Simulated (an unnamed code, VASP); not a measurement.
# NiTe (Imgreite): VASP beside the unnamed code, part 2 of 2

One calculation is typed for both programs; each brings its own data sets and cutoff. How far apart do they land?

VASP 6.6.1 and the unnamed code.

So far: Set-up; VASP: single point, PBEsol.

The database entry behind the starting cell differs from later determinations by our own check (cell of a Ni-poor phase), so it need not match the best structure at ambient conditions.

## 3. The unnamed code: single point, PBEsol

Level of this step: the unnamed code beside VASP: Kohn-Sham DFT, plane waves, PBEsol (unnamed code).

The unnamed code runs on its default PAW (the set named soft_2) files.

The same cell, functional, mesh and smearing now go to the unnamed code, which takes its cutoff from its data sets.

File input.yaml:

```yaml
crystal:
  lattice:
    - [3.957, 0.0, 0.0]
    - [-1.9785, 3.4268625228, 0.0]
    - [0.0, 0.0, 5.354]
  atoms:
    - { symbol: Te, position: [0.6666666667, 0.3333333333, 0.75] }
    - { symbol: Te, position: [0.3333333333, 0.6666666667, 0.25] }
    - { symbol: Ni, position: [0.0, 0.0, 0.5] }
    - { symbol: Ni, position: [0.0, 0.0, 0.0] }
hamiltonian:
  xc: pbesol
  pseudopotentials: { kind: paw }
magnetization:
  spin_polarized: true
kpoints:
  mp_grid: { grid: [6, 6, 4] }
scf:
  occupations: { method: gaussian, width: 0.05 }
  n_extra_bands: 7
output:
  forces: true
  stress: true
  eigenvalues: true
```

Run with:

```console
dft run input.yaml --threads 2 --pin off --max-ram 4608MiB --backend cpu --events-out ev --progress --plain --runs-dir out
```

Numbers of over 12 decimals in the logs are rounded to 6 here.

Log:

```text
scf.n_extra_bands = 7 over 34 filled bands (N_el = 68.0): the run solves 41 bands
Engine: dft, aarch64-unknown-linux-gnu
Pseudopotentials: kind: paw
Pseudopotential: Te, paw, valence charge 16, recommended cutoff 420 eV (normal), Te.paw
Pseudopotential: Ni, paw, valence charge 18, recommended cutoff 420 eV (normal), Ni.paw
Functional definition: PBEsol
  exchange = pbesol_x
  correlation = pbesol_c
Crystal: 4 atoms, lattice volume = 72.601 Å³
Basis set: ecut = 420 eV, 1421 PW (Γ), exchange–correlation on 54×54×72 points (8 copies of the dense FFT grid, shifted against one another)
Bands: 41, of which v1, the nominal top of the filled ones, is band 34 counted from 1 (33 counted from 0)
Symmetry: 24 space group operations
Space group: P63/mmc (ITA 194), of the structure as read, at distance tolerance 4.2e-5 Å
k-points: 21 of 144
Non-local potential: Te, projectors of the file, l = 0: 2, l = 1: 2, l = 2: 2, l = 3: 2
Non-local potential: Ni, projectors of the file, l = 0: 3, l = 1: 2, l = 2: 3, l = 3: 1
PAW form: soft (Blöchl's): semilocal exchange-correlation on the pseudo side does not see the compensation charge
PAW frozen core: Te, regenerated for the run's functional, and the local potential with it (the file was generated under x = pbe(κ = 0.804, μ = 0.219515), c = pbe(β = 0.066725))
PAW frozen core: Ni, regenerated for the run's functional, and the local potential with it (the file was generated under x = pbe(κ = 0.804, μ = 0.219515), c = pbe(β = 0.066725))
PAW one-centre angular grid: Te, 590 points (default); XC on 64 Gauss nodes
PAW one-centre angular grid: Ni, 590 points (default); XC on 64 Gauss nodes
Initial density: superposition of atomic densities (chi_scale 0.1, normalization cell, long waves kept (reshape's long-wave potential 0.00 eV rms))
Initial wavefunctions: pseudopotential atomic-orbital guess
Functional: x = pbesol(κ = 0.804, μ = 0.123457), c = pbesol(β = 0.046)
SCF iter   1: F=—  HF=-25419.655251 eV  |F-HF|=—  |Δ(HF+E_count)|=         —  Δρ=1.17e-1 (↑1.17e-1 ↓1.17e-1)  dr2=3.66e1  dr2_m=0.00e0  M=0.000 μB ∫|m|=0.000 μB  β_m=0.30  ethr=3.10e-3  ⟨swp⟩=6.2  Hψ=3065  notcnv=0
preconditioner: auto → Resta (q_TF=auto, 2.699 Å⁻¹)  ε∞=7.9  [insulator: Δε(μ)=0.073 eV  Ē_g=9.403 eV  σ=0.050 eV  W_gap=0.64  n_scr=22 (ndim 8)  ℏωp=24.7 eV  f_vac=0.000  D(μ)=5.03/eV (n_scr^D=54)  ε∞_Penn≈7.9]
spin=Collinear: Resta preconditioning applied to the charge; magnetization (m = ρ↑ − ρ↓) channel mixes plain (no charge-response kernel on spin).
SCF iter   2: F=—  HF=-25415.057181 eV  |F-HF|=—  |Δ(HF+E_count)|=    4.60e0  Δρ=3.97e-2 (↑3.97e-2 ↓3.97e-2)  dr2=2.10e0  dr2_m=0.00e0  M=0.000 μB ∫|m|=0.000 μB  β_m=0.28  ethr=3.10e-3  ⟨swp⟩=3.2  Hψ=2030  notcnv=0  defer=52
SCF iter   3: F=—  HF=-25414.386164 eV  |F-HF|=—  |Δ(HF+E_count)|=   6.71e-1  Δρ=1.74e-2 (↑1.74e-2 ↓1.74e-2)  dr2=1.90e0  dr2_m=0.00e0  M=0.000 μB ∫|m|=0.000 μB  β_m=0.46  ethr=3.09e-3  ⟨swp⟩=2.2  Hψ=1382  notcnv=0  defer=47
SCF iter   4: F=—  HF=-25411.136734 eV  |F-HF|=—  |Δ(HF+E_count)|=    3.25e0  Δρ=1.31e-1 (↑6.62e-2 ↓1.31e-1)  dr2=2.42e0  dr2_m=6.33e0  M=3.850 μB ∫|m|=3.850 μB  ethr=2.79e-3  ⟨swp⟩=2.2  Hψ=1157  notcnv=0  defer=46
Mixer restart at iter 4: flushing history
SCF iter   5: F=—  HF=-25413.362584 eV  |F-HF|=—  |Δ(HF+E_count)|=         —  Δρ=7.11e-2 (↑7.11e-2 ↓3.65e-2)  dr2=5.88e-1  dr2_m=1.86e0  M=1.164 μB ∫|m|=1.207 μB  β_m=0.46  ethr=2.79e-3  ⟨swp⟩=3.6  Hψ=2942  notcnv=0  defer=32
SCF iter   6: F=—  HF=-25413.716017 eV  |F-HF|=—  |Δ(HF+E_count)|=   3.53e-1  Δρ=6.53e-2 (↑2.49e-2 ↓6.53e-2)  dr2=1.17e0  dr2_m=1.30e0  M=0.769 μB ∫|m|=0.806 μB  β_m=0.70  ethr=8.65e-4  ⟨swp⟩=2.6  Hψ=3570  notcnv=0  defer=78
SCF iter   7: F=—  HF=-25414.172187 eV  |F-HF|=—  |Δ(HF+E_count)|=   4.56e-1  Δρ=5.90e-2 (↑5.90e-2 ↓2.87e-2)  dr2=3.58e0  dr2_m=1.77e-1  M=0.673 μB ∫|m|=0.712 μB  β_m=0.66  ethr=8.65e-4  ⟨swp⟩=3.1  Hψ=3628  notcnv=0  defer=86
SCF iter   8: F=—  HF=-25413.821559 eV  |F-HF|=—  |Δ(HF+E_count)|=   3.51e-1  Δρ=1.31e-2 (↑1.31e-2 ↓3.61e-3)  dr2=1.36e-1  dr2_m=1.56e-2  M=0.213 μB ∫|m|=0.225 μB  β_m=0.72  ethr=8.65e-4  ⟨swp⟩=2.3  Hψ=3166  notcnv=0  defer=86
SCF iter   9: F=—  HF=-25413.807558 eV  |F-HF|=—  |Δ(HF+E_count)|=   1.40e-2  Δρ=1.55e-3 (↑1.01e-3 ↓1.55e-3)  dr2=6.82e-4  dr2_m=8.14e-4  M=0.071 μB ∫|m|=0.073 μB  β_m=0.86  ethr=2.00e-4  ⟨swp⟩=2.0  Hψ=2222  notcnv=0  defer=86
SCF iter  10: F=—  HF=-25413.807803 eV  |F-HF|=—  |Δ(HF+E_count)|=   2.45e-4  Δρ=8.16e-4 (↑3.10e-4 ↓8.16e-4)  dr2=1.49e-4  dr2_m=1.86e-4  M=0.047 μB ∫|m|=0.047 μB  β_m=0.86  ethr=1.00e-6  ⟨swp⟩=2.1  Hψ=2866  notcnv=0  defer=85
SCF iter  11: F=—  HF=-25413.807829 eV  |F-HF|=—  |Δ(HF+E_count)|=   2.57e-5  Δρ=3.20e-4 (↑2.37e-4 ↓3.20e-4)  dr2=4.56e-6  dr2_m=5.12e-5  M=0.030 μB ∫|m|=0.030 μB  β_m=0.93  ethr=2.19e-7  ⟨swp⟩=2.2  Hψ=2719  notcnv=0  defer=85
Mixer restart at iter 11: flushing history
SCF iter  12: F=—  HF=-25413.807865 eV  |F-HF|=—  |Δ(HF+E_count)|=         —  Δρ=6.55e-5 (↑6.55e-5 ↓6.55e-5)  dr2=9.89e-6  dr2_m=0.00e0  M=0.000 μB ∫|m|=0.000 μB  β_m=0.93  ethr=6.71e-9  ⟨swp⟩=6.6  Hψ=3466  notcnv=0  defer=39
SCF iter  13: F=—  HF=-25413.807878 eV  |F-HF|=—  |Δ(HF+E_count)|=   1.32e-5  Δρ=2.45e-4 (↑2.45e-4 ↓2.45e-4)  dr2=1.16e-4  dr2_m=0.00e0  M=0.000 μB ∫|m|=0.000 μB  β_m=0.93  ethr=6.71e-9  ⟨swp⟩=2.0  Hψ=1745  notcnv=0  defer=39
SCF iter  14: F=-25413.807864 eV  HF=-25413.807864 eV  |F-HF|=4.90e-8  |Δ(HF+E_count)|=   1.44e-5  Δρ=4.70e-6 (↑4.70e-6 ↓4.70e-6)  dr2=8.57e-8  dr2_m=0.00e0  M=0.000 μB ∫|m|=0.000 μB  ethr=1.47e-10  ⟨swp⟩=8.2  Hψ=4829  notcnv=0
SCF 1 converged in 14 iterations: F = -25413.807864 eV  dr2 = 8.57e-8
  greatest PAW one-centre occupation: 1.001 electrons in one spin orbital (limit 2), on the Ni atom at site 3 (counted from 0), in its partial waves of l = 1
SCF converged after 14 iterations
Magnetization: 0.0000 μB (34.0000 up, 34.0000 down)
Absolute magnetization: 0.0000 μB (∫|ρ↑−ρ↓|)
Spin contamination: 0.0000 ħ² per cell (⟨S²⟩ above its minimum at these occupations)
Per-site moments (μB) at R_I (Å): [(0.0, 1.092219), (0.0, 1.092219), (0.0, 1.092219), (0.0, 1.092219)]
Free energy (F): -25413.807864 eV
Harris-Foulkes:  -25413.807864 eV  (|F-HF|=4.90e-8)
Internal energy: -25413.801894 eV  (E = F + TS)
E sigma→0 (E₀):  -25413.804879 eV
Entropy (-TS):   -0.005970 eV (-1.492 meV/atom)
Fermi energy:    14.790232 eV
--- Per-component energies (eV) ---
  E_band       = -1040.950864
  E_kinetic    = 934.914217
  E_local      = -10290.953305  (includes V_loc(G=0)·N_el)
  E_nonlocal   = 671.617391
  E_hartree    = 4951.812977
  E_xc         = -416.566564
  E_vxc        = -428.271763  (∫ρ·V_xc dr)
  E_paw        = -12372.853007  (= ΣΔE_a)
  E_vpaw       = -1831.906344  (= ΣTr[D̂ρ^β])
  E_aug_tail   = 0.000724  (compensation charges beyond the density's cutoff)
  E_ewald      = -8892.918535
  E_core_change = 1.144208  (= ΣΔE_core)
  E_smearing   = -0.005970  (= −TS)
  E_closure    = -0.000000  (closes the sum)
  Σ components = -25413.807864   (vs F -25413.807864, Δ=0.00e0)
--- Forces (eV/Å), atoms counted from 1 ---
  atom   1  Te     0.00000000     0.00000000     0.00000000
  atom   2  Te     0.00000000    -0.00000000     0.00000000
  atom   3  Ni     0.00000000    -0.00000000     0.00000000
  atom   4  Ni     0.00000000    -0.00000000    -0.00000000
  max |Σ_I F_I| component: 5.78e-19 eV/Å
--- Stress (GPa, compression-positive) ---
       -1.543619      -0.000000       0.000000
       -0.000000      -1.543619      -0.000000
        0.000000      -0.000000      -5.104407
  P = ⅓ Tr σ = -2.7305 GPa (-27.305 kbar)
--- Band table (eV; the first three rows and the last of 42) ---
  k-point 0 ↑: bands = [... 30 lower, 13.8622, 13.8622, 14.5536, 16.1410, 16.2210, 16.2210, 17.0136, 18.4286, ... 3 higher]
  k-point 1 ↑: bands = [... 30 lower, 14.1178, 14.6877, 14.6983, 14.6983, 16.1015, 16.1015, 17.6366, 19.0958, ... 3 higher]
  k-point 2 ↑: bands = [... 30 lower, 13.5322, 13.5322, 15.6181, 15.6181, 15.6181, 15.6181, 18.9116, 18.9116, ... 3 higher]
  k-point 20 ↓: bands = [... 30 lower, 13.3518, 13.3518, 13.5009, 13.5009, 16.9241, 16.9241, 20.2973, 20.2973, ... 3 higher]
```

The job ended after 5 s (2 threads of Arm Neoverse V1, shared host; peak memory 0.42 GiB).

The run ends at a pressure of -2.73 GPa.

## 4. Differences

Known differences besides the potentials themselves: the data sets hold 68 valence electrons in the unnamed code (default PAW (the set named soft_2) files) and 32 in VASP; the cutoff is 420 eV in the unnamed code and 400 eV in VASP; the unnamed code makes its cores anew for this functional, VASP keeps those of its PBE data sets. Total energies have different zeros and are not compared.

Both answers:

```
      quantity  unnamed  VASP  difference
pressure (GPa)   -2.73  -2.89       +0.16
```

The unnamed code's pressure holds a Pulay correction of 0.05 GPa; VASP's holds none.

## 5. Results

```
difference in pressure (single point, PBEsol) : 0.16 GPa
```

In words: The difference in pressure is 0.16 GPa (single point, PBEsol), within the 1 GPa picked in this series as the mark of a large difference. Such differences can come from data sets, numerical settings and the points named under the comparisons, not from the functional's error against experiment.

[Lines on the potential files, build, host, timing and source positions are cut from VASP's logs without a mark.]

[Logs are printed without paths, hosts, clocks, repeated set-up lines and the standing remarks that a program may print on its own settings, such as how far it seeks lower states.]

[Hosts, paths, dates, database ids (printed as entryN), source tags and the programs' standing remarks are cut or masked in the printed files.]
